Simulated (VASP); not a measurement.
# HgPt (P4/mmm) in VASP: a series of runs

Runs on HgPt. Level: PBEsol. Tasks: single point, relaxation of cell and atoms.

Program: VASP 6.6.1. These are calculated values, not measurements. Logs are shortened: lines on timing, memory, paths and dates and some standing lists are left out, and cuts for length are marked.

**1. The cell of the first run**

The structure is tetragonal, space group P4/mmm (No. 123). The conventional cell has a = 2.961 Å, b = 2.961 Å, c = 3.852 Å, α = 90.00°, β = 90.00°, γ = 90.00°. Within 3.7 Å of Hg (site symmetry 4/mmm) lie 8 Pt at 2.84 Å and 4 Hg at 2.96 Å. Within 3.7 Å of Pt (site symmetry 4/mmm) lie 8 Hg at 2.84 Å and 4 Pt at 2.96 Å.

**2. Single point, PBEsol**

INCAR

```
PREC = Accurate ; ENCUT = 520
EDIFF = 1E-6 ; ISMEAR = 0
SIGMA = 0.1 ; LREAL = F
LASPH = T ; NELM = 60
ALGO = Fast ; ISIF = 2
LWAVE = F ; LCHARG = F
GGA = PS ; NBANDS = 18
```

KPOINTS

```
Automatic mesh
0
Gamma
  14 14 12
```

POSCAR

```
HgPt
1.0
    2.9608913921      0.0000000000      0.0000000000
    0.0000000000      2.9608913921      0.0000000000
    0.0000000000      0.0000000000      3.8516891768
Hg Pt
1 1
Direct
    0.0000000000      0.0000000000      0.0000000000
    0.5000000000      0.5000000000      0.5000000000
```

Potentials or basis: VASP PAW PBE potentials, release 64 (Hg, Pt).

Launch:

```bash
$ cat potpaw_PBE.64/Hg/POTCAR potpaw_PBE.64/Pt/POTCAR > POTCAR
$ mpirun -np 1 vasp_std > vasp.out
```

OUTCAR:

```text
PREC = Accurate
   ENCUT = 520
   EDIFF = 1E-6
   ISMEAR = 0
   LREAL = F
   LASPH = T
   NELM = 60
   ISIF = 2
   GGA = PS

 ion  position               nearest neighbor table
   1  0.000  0.000  0.000-   2 2.84   2 2.84   2 2.84   2 2.84   2 2.84   2 2.84   2 2.84   2 2.84

   2  0.500  0.500  0.500-   1 2.84   1 2.84   1 2.84   1 2.84   1 2.84   1 2.84   1 2.84   1 2.84

  LATTYP: Found a simple tetragonal cell.
 ALAT       =     2.9608913921
 C/A-ratio  =     1.3008545964

  Lattice vectors:

 A1 = (   2.9608913921,   0.0000000000,   0.0000000000)
 A2 = (   0.0000000000,   2.9608913921,   0.0000000000)
 A3 = (   0.0000000000,   0.0000000000,   3.8516891768)

Analysis of symmetry for initial positions (statically):
=====================================================================
 Subroutine PRICEL returns:
 Original cell was already a primitive cell.

 Routine SETGRP: Setting up the symmetry group for a
 simple tetragonal supercell.

 Subroutine GETGRP returns: Found 16 space group operations
 (whereof 16 operations were pure point group operations)
 out of a pool of 16 trial point group operations.

The static configuration has the point symmetry D_4h.

Analysis of symmetry for dynamics (positions and initial velocities):
=====================================================================
 Subroutine PRICEL returns:
 Original cell was already a primitive cell.

 Routine SETGRP: Setting up the symmetry group for a
 simple tetragonal supercell.

 Subroutine GETGRP returns: Found 16 space group operations
 (whereof 16 operations were pure point group operations)
 out of a pool of 16 trial point group operations.

The dynamic configuration has the point symmetry D_4h.

 Subroutine INISYM returns: Found 16 space group operations
 (whereof 16 operations are pure point group operations),
 and found     1 'primitive' translations

----------------------------------------------------------------------------------------

                                     Primitive cell

  volume of cell :      33.7673

  direct lattice vectors                    reciprocal lattice vectors
     2.960891392  0.000000000  0.000000000     0.337736130  0.000000000  0.000000000
     0.000000000  2.960891392  0.000000000     0.000000000  0.337736130  0.000000000
     0.000000000  0.000000000  3.851689177     0.000000000  0.000000000  0.259626349

  length of vectors
     2.960891392  2.960891392  3.851689177     0.337736130  0.337736130  0.259626349

  position of ions in fractional coordinates (direct lattice)
     0.000000000  0.000000000  0.000000000
     0.500000000  0.500000000  0.500000000

  ion indices of the primitive-cell ions
   primitive index   ion index
                 1           1
                 2           2

----------------------------------------------------------------------------------------

 KPOINTS: Automatic mesh

Automatic generation of k-mesh.
 Grid dimensions read from file:
 generate k-points for:   14   14   12

 Generating k-lattice:

  Cartesian coordinates                     Fractional coordinates (reciprocal lattice)
     0.024124009  0.000000000  0.000000000     0.071428571  0.000000000  0.000000000
     0.000000000  0.024124009  0.000000000     0.000000000  0.071428571  0.000000000
     0.000000000  0.000000000  0.021635529     0.000000000  0.000000000  0.083333333

  Length of vectors
     0.024124009  0.024124009  0.021635529

  Shift w.r.t. Gamma in fractional coordinates (k-lattice)
     0.000000000  0.000000000  0.000000000

 Subroutine IBZKPT returns following result:
 ===========================================

 Found    252 irreducible k-points:

 Following reciprocal coordinates:
            Coordinates               Weight
  0.000000  0.000000  0.000000      1.000000
  0.071429  0.000000  0.000000      4.000000
  0.142857  0.000000  0.000000      4.000000
  0.214286  0.000000  0.000000      4.000000
  0.285714  0.000000  0.000000      4.000000
  0.357143  0.000000  0.000000      4.000000
[... 16 lines left out ...]
  0.285714  0.214286  0.000000      8.000000
  0.357143  0.214286  0.000000      8.000000
 [... further k-points ...]
   k-points           NKPTS =    252   k-points in BZ     NKDIM =    252   number of bands    NBANDS=     18
   number of dos      NEDOS =    301   number of ions     NIONS =      2
   total plane-waves  NPLWV =  17280
   dimension x,y,z NGX =    24 NGY =   24 NGZ =   30
   dimension x,y,z NGXF=    48 NGYF=   48 NGZF=   60
   ions per type =               1   1
   NGX,Y,Z   is equivalent  to a cutoff of  13.48, 13.48, 12.95 a.u.
   NGXF,Y,Z  is equivalent  to a cutoff of  26.95, 26.95, 25.90 a.u.
 SYSTEM =  unknown system
   PREC   = accura    normal or accurate (medium, high low for compatibility)
   ISTART =      0    job   : 0-new  1-cont  2-samecut
   ICHARG =      2    charge: 1-file 2-atom 10-const
   ISPIN  =      1    spin polarized calculation?
   LNONCOLLINEAR =      F non collinear calculations
   LSORBIT =      F    spin-orbit coupling
   LASPH  =      T    aspherical Exc in radial PAW
   ENCUT  =  520.0 eV  38.22 Ry    6.18 a.u.   5.51  5.51  7.16*2*pi/ulx,y,z
   NELM   =     60;   NELMIN=  2; NELMDL= -5     # of ELM steps
   EDIFF  = 0.1E-05   stopping-criterion for ELM
   LREAL  =      F    real-space projection
   EDIFFG = 0.1E-04   stopping-criterion for IOM
   NSW    =      0    number of steps for IOM
   IBRION =     -1    ionic relax: 0-MD 1-quasi-New 2-CG
   NFREE  =      0    steps in history (QN), initial steepest desc. (CG)
   ISIF   =      2    stress and relaxation
   ISYM   =      2    0-nonsym 1-usesym 2-fastsym
   POTIM  = 0.5000    time-step for ionic-motion
   TEBEG  =    0.0;   TEEND  =   0.0 temperature during run
   PSTRESS=    0.0 pullay stress
   NELECT =      22.0000    total number of electrons
   NUPDOWN=      -1.0000    fix difference up-down
   EMIN   =  10.00;   EMAX   =-10.00  energy-range for DOS
   EFERMI =   0.00;   METHOD = LEGACY
   ISMEAR =     0;   SIGMA  =   0.10  broadening in eV -4-tet -1-fermi 0-gaus
   EFERMI_NEDOS =   21; number of points for ismear=-14 and -15
   IALGO  =     68    algorithm
   IMIX   =      4    mixing-type and parameters
     AMIX     =   0.40;   BMIX     =  1.00
     AMIX_MAG =   1.60;   BMIX_MAG =  1.00
  volume/ion in A,a.u.               =      16.88       113.94
  Fermi-wavevector in a.u.,A,eV,Ry     =   1.419222  2.681941 27.404733  2.014191
  Thomas-Fermi vector in A             =   2.540265
   LORBIT       =      0    0 simple, 1 ext, 2 COOP (PROOUT), +10 PAW based schemes
   GGA     = PS    functional components
   LHFCALC =     F    Hartree Fock is set to
   AEXX    =    0.0000 exact exchange contribution
   IVDW    =     0    specifies the selected vdW correction
   LEPSILON=     F    determine dielectric tensor
   LRPA    =     F    only Hartree local field effects (RPA)
 non-spin polarized calculation
 RMM-DIIS sequential band-by-band and
 Gauss-broadening in eV      SIGMA  =   0.10
  energy-cutoff  :      520.00
  volume of cell :       33.77
 maximum number of plane-waves:       930
 NGX is ok and might be reduce to    24
   NGX = 11   NGY = 11   NGZ = 15

 number of electron      21.9999996 magnetization

 Free energy of the ion-electron system (eV)
  ---------------------------------------------------
  ext. energy  EPLUGINS =         0.00000000
  ---------------------------------------------------
  free energy    TOTEN  =        -7.52700923 eV

  energy without entropy =       -7.52436452  energy(sigma->0) =       -7.52568687

 E-fermi :   7.3038     XC(G=0): -12.9476

 val. band max:        7.2479404161   @ k =   0.1429   0.0000   0.2500
 cond. band min:       7.3070258721   @ k =   0.4286   0.0714   0.4167
 fundamental gap:      0.0590854560
 Fermi energy:         7.3037612434

 k-point     1 :       0.0000    0.0000    0.0000
  band No.  band energies     occupation
      1      -3.3982      2.00000
      2      -1.5013      2.00000
      3      -1.3052      2.00000
      4       0.2515      2.00000
      5       0.2515      2.00000
      6       0.9139      2.00000
[... 10 lines left out ...]
     17      23.1758      0.00000
     18      25.3757      0.00000

 k-point     2 :       0.0714    0.0000    0.0000
  band No.  band energies     occupation
      1      -3.2842      2.00000
      2      -1.4505      2.00000
      3      -1.2506      2.00000
      4       0.2096      2.00000
      5       0.2706      2.00000
      6       0.8764      2.00000
[... 10 lines left out ...]
     17      23.5097      0.00000
     18      24.7914      0.00000

 k-point     3 :       0.1429    0.0000    0.0000
  band No.  band energies     occupation
      1      -2.9528      2.00000
      2      -1.3250      2.00000
      3      -1.0700      2.00000
      4       0.0944      2.00000
      5       0.3252      2.00000
      6       0.7731      2.00000
[... 10 lines left out ...]
     17      23.2918      0.00000
     18      24.2742      0.00000

 k-point     4 :       0.2143    0.0000    0.0000
  band No.  band energies     occupation
      1      -2.4440      2.00000
      2      -1.1527      2.00000
      3      -0.7569      2.00000
      4      -0.0673      2.00000
      5       0.4067      2.00000
      6       0.6275      2.00000
[... 375 lines left out ...]
      4      -0.2854      2.00000
      5       0.0981      2.00000
      6       0.4214      2.00000
[... 10 lines left out ...]
     17      23.3557      0.00000
     18      23.3993      0.00000

 k-point    23 :       0.2857    0.2143    0.0000
  band No.  band energies     occupation
      1      -1.2144      2.00000
      2      -0.5603      2.00000
      3      -0.4464      2.00000
      4      -0.2762      2.00000
      5      -0.0308      2.00000
      6       0.6024      2.00000
[... 10 lines left out ...]
     17      22.0926      0.00000
     18      22.2759      0.00000

 k-point    24 :       0.3571    0.2143    0.0000
  band No.  band energies     occupation
      1      -0.9854      2.00000
      2      -0.6018      2.00000
      3      -0.4855      2.00000
      4      -0.1626      2.00000
      5      -0.1307      2.00000
      6       1.2815      2.00000
[... 10 lines left out ...]
     17      20.6595      0.00000
     18      21.0238      0.00000

 [... further k-points ...]
[... 5 lines left out ...]
  --------------------------------------------------------------------------------------
  -------------------------------------------------------------------------------------
  Total        0.8730472      0.8730472      0.9408471      0.0000000      0.0000000      0.0000000
  in kB       41.4240069     41.4240069     44.6409500      0.0000000      0.0000000      0.0000000
  external PRESSURE =      42.4963213 kB  Pullay stress =       0.0000000 kB

 VOLUME and BASIS-vectors are now :
 -----------------------------------------------------------------------------
  energy-cutoff  :      520.00
  volume of cell :       33.77
      direct lattice vectors                 reciprocal lattice vectors
     2.960891392  0.000000000  0.000000000     0.337736130  0.000000000  0.000000000
     0.000000000  2.960891392  0.000000000     0.000000000  0.337736130  0.000000000
     0.000000000  0.000000000  3.851689177     0.000000000  0.000000000  0.259626349

 POSITION                                       TOTAL-FORCE (eV/Angst)
 -----------------------------------------------------------------------------------
      0.00000      0.00000      0.00000         0.000000      0.000000      0.000000
      1.48045      1.48045      1.92584         0.000000      0.000000      0.000000
 -----------------------------------------------------------------------------------
    total drift:                                0.000000      0.000000     -0.000000

  FREE ENERGIE OF THE ION-ELECTRON SYSTEM (eV)
  ---------------------------------------------------
  free  energy   TOTEN  =        -7.5270092312 eV

  energy  without entropy=       -7.5243645165  energy(sigma->0) =       -7.52568687
```

Wall time 97 s (1 thread of Oxide Virtual Turin-like, shared host); peak memory 0.24 GiB.

What came out:

```
Free energy            : -7.5270 eV
Pressure               : 4.2 GPa
Band gap on the k mesh : zero (bands 11 and 12 overlap by 3.88 eV)
```

Stress tensor (GPa, compression positive):
```
4.14 0.00 0.00
0.00 4.14 0.00
0.00 0.00 4.46
```

Caveat: the cell stands under pressure; the PAW data sets were made with another functional, which shifts forces and pressure a little; spin-orbit coupling is left out, which moves the levels of the heavy elements.

**3. Single point, PBEsol**

This run uses another cell than the first one, of 17.47 Å³/atom.

INCAR

```
SYSTEM = HgPt
  ALGO = Fast
  EDIFF = 1E-7
  ENCUT = 520
  GGA = PS
  ISIF = 2
  ISMEAR = 0
  LASPH = .True.
  LCHARG = .False.
  LREAL = .False.
  LWAVE = .False.
  NBANDS = 18
  NELM = 80
  PREC = Accurate
  SIGMA = 0.1
```

KPOINTS

```
k-points
0
Gamma
  14 14 12
  0 0 0
```

POSCAR

```
HgPt
1.0
    2.9948310354      0.0000000000      0.0000000000
    0.0000000000      2.9948310354      0.0000000000
    0.0000000000      0.0000000000      3.8945359105
Hg Pt
1 1
Direct
    0.0000000000      0.0000000000      0.0000000000
    0.5000000000      0.5000000000      0.5000000000
```

Potentials or basis: VASP PAW PBE potentials, release 64 (Hg, Pt).

Launch:

```bash
$ cat potpaw_PBE.64/Hg/POTCAR potpaw_PBE.64/Pt/POTCAR > POTCAR
$ mpirun -np 1 vasp_std > vasp.out
```

It took 2 min on 1 thread of Oxide Virtual Turin-like, shared host; peak memory 0.25 GiB.

The run converged. Its results:

| Property | Result |
| --- | --- |
| Free energy | -7.5356 eV |
| Pressure | -1.9 GPa |
| Band gap on the k mesh | zero (bands 11 and 12 overlap by 3.79 eV) |

Stress tensor (GPa, compression positive):
```
-2.02  0.00  0.00
 0.00 -2.02  0.00
 0.00  0.00 -1.79
```

Levels at points of the mesh, in eV from the Fermi level:
| k point | band 9 | band 10 | band 11 | band 12 | band 13 | band 14 |
| --- | --- | --- | --- | --- | --- | --- |
| (0.00, 0.00, 0.00) | -1.12 | -1.12 | -0.83 | 1.48 | 6.30 | 8.42 |
| (0.50, 0.00, 0.00) | -3.45 | -2.25 | -1.61 | 0.81 | 8.48 | 9.53 |
| (0.50, 0.50, 0.00) | -1.40 | -0.04 | -0.04 | 0.01 | 3.86 | 5.13 |
| (0.00, 0.00, 0.50) | -2.28 | -2.09 | -2.09 | -0.97 | 13.39 | 13.39 |
| (0.50, 0.00, 0.50) | -1.49 | -1.12 | -1.12 | -1.02 | 2.49 | 2.99 |
| (0.50, 0.50, 0.50) | -1.59 | 0.02 | 1.62 | 5.01 | 5.86 | 5.86 |

Caveat: the PAW data sets were made with another functional, which shifts forces and pressure a little; spin-orbit coupling is left out, which moves the levels of the heavy elements.

**4. Single point, PBEsol**

This run uses another cell than the first one, of 14.10 Å³/atom.

INCAR

```
ALGO = Fast
EDIFF = 1E-6
ENCUT = 520
GGA = PS
ISIF = 2
ISMEAR = 0
LASPH = T
LCHARG = F
LREAL = F
LWAVE = F
NBANDS = 18
NELM = 100
PREC = Accurate
SIGMA = 0.1
```

KPOINTS

```
k-points
0
Gamma
  16 16 12
```

POSCAR

```
HgPt
1.0
    2.7825410655      0.0000000000      0.0000000000
    0.0000000000      2.7825410655      0.0000000000
    0.0000000000      0.0000000000      3.6433990989
Hg Pt
1 1
Direct
    0.0000000000      0.0000000000      0.0000000000
    0.5000000000      0.5000000000      0.5000000000
```

Potentials or basis: VASP PAW PBE potentials, release 64 (Hg, Pt).

Launch:

```bash
$ cat potpaw_PBE.64/Hg/POTCAR potpaw_PBE.64/Pt/POTCAR > POTCAR
$ mpirun -np 1 vasp_std > vasp.out
```

OUTCAR:

```text
EDIFF = 1E-6
   ENCUT = 520
   GGA = PS
   ISIF = 2
   ISMEAR = 0
   LASPH = T
   LREAL = F
   NELM = 100
   PREC = Accurate

 ion  position               nearest neighbor table
   1  0.000  0.000  0.000-   2 2.68   2 2.68   2 2.68   2 2.68   2 2.68   2 2.68   2 2.68   2 2.68

   2  0.500  0.500  0.500-   1 2.68   1 2.68   1 2.68   1 2.68   1 2.68   1 2.68   1 2.68   1 2.68

  LATTYP: Found a simple tetragonal cell.
 ALAT       =     2.7825410655
 C/A-ratio  =     1.3093783751

  Lattice vectors:

 A1 = (   2.7825410655,   0.0000000000,   0.0000000000)
 A2 = (   0.0000000000,   2.7825410655,   0.0000000000)
 A3 = (   0.0000000000,   0.0000000000,   3.6433990989)

Analysis of symmetry for initial positions (statically):
=====================================================================
 Subroutine PRICEL returns:
 Original cell was already a primitive cell.

 Routine SETGRP: Setting up the symmetry group for a
 simple tetragonal supercell.

 Subroutine GETGRP returns: Found 16 space group operations
 (whereof 16 operations were pure point group operations)
 out of a pool of 16 trial point group operations.

[... 157 lines left out ...]
  ---------------------------------------------------
  ext. energy  EPLUGINS =         0.00000000
  ---------------------------------------------------
  free energy    TOTEN  =        -6.52408033 eV

  energy without entropy =       -6.52211079  energy(sigma->0) =       -6.52309556

 E-fermi :  10.2777     XC(G=0): -14.0180

 val. band max:       10.2759507932   @ k =   0.3750   0.3750   0.2500
 cond. band min:      10.2859073336   @ k =   0.5000   0.1250   0.4167
 fundamental gap:      0.0099565404
 Fermi energy:        10.2776845812

 k-point     1 :       0.0000    0.0000    0.0000
  band No.  band energies     occupation
      1      -2.6595      2.00000
      2      -0.3079      2.00000
      3      -0.1878      2.00000
      4       2.1379      2.00000
      5       2.1379      2.00000
      6       3.2031      2.00000
[... 481 lines left out ...]
      5       2.0962      2.00000
      6       3.6467      2.00000
[... 10 lines left out ...]
     17      24.4499      0.00000
     18      25.4812      0.00000

 [... further k-points ...]
[... 5 lines left out ...]
  --------------------------------------------------------------------------------------
  -------------------------------------------------------------------------------------
  Total       11.1401114     11.1401114     11.2735359      0.0000000      0.0000000      0.0000000
  in kB      632.7180202    632.7180202    640.2960508      0.0000000      0.0000000      0.0000000
  external PRESSURE =     635.2440304 kB  Pullay stress =       0.0000000 kB

 VOLUME and BASIS-vectors are now :
 -----------------------------------------------------------------------------
  energy-cutoff  :      520.00
  volume of cell :       28.21
      direct lattice vectors                 reciprocal lattice vectors
     2.782541065  0.000000000  0.000000000     0.359383735  0.000000000  0.000000000
     0.000000000  2.782541065  0.000000000     0.000000000  0.359383735  0.000000000
     0.000000000  0.000000000  3.643399099     0.000000000  0.000000000  0.274468971

 POSITION                                       TOTAL-FORCE (eV/Angst)
 -----------------------------------------------------------------------------------
      0.00000      0.00000      0.00000         0.000000      0.000000      0.000000
      1.39127      1.39127      1.82170         0.000000      0.000000      0.000000
 -----------------------------------------------------------------------------------
    total drift:                                0.000000      0.000000     -0.000000

  FREE ENERGIE OF THE ION-ELECTRON SYSTEM (eV)
  ---------------------------------------------------
  free  energy   TOTEN  =        -6.5240803278 eV

  energy  without entropy=       -6.5221107937  energy(sigma->0) =       -6.52309556
```

Run time: 2 min. Hardware: 1 thread of Oxide Virtual Turin-like, shared host; peak memory 0.25 GiB.

Results:

* Free energy: -6.5241 eV
* Pressure: 63.5 GPa
* Band gap on the k mesh: zero (bands 11 and 12 overlap by 4.75 eV)

Stress tensor (GPa, compression positive):
```
63.27  0.00  0.00
 0.00 63.27  0.00
 0.00  0.00 64.03
```

Caveat: the cell stands under pressure; the PAW data sets were made with another functional, which shifts forces and pressure a little; spin-orbit coupling is left out, which moves the levels of the heavy elements.

(Continued in part 2 of 2.)

The gap in the log of VASP goes by the Fermi energy; the results here count the filled bands.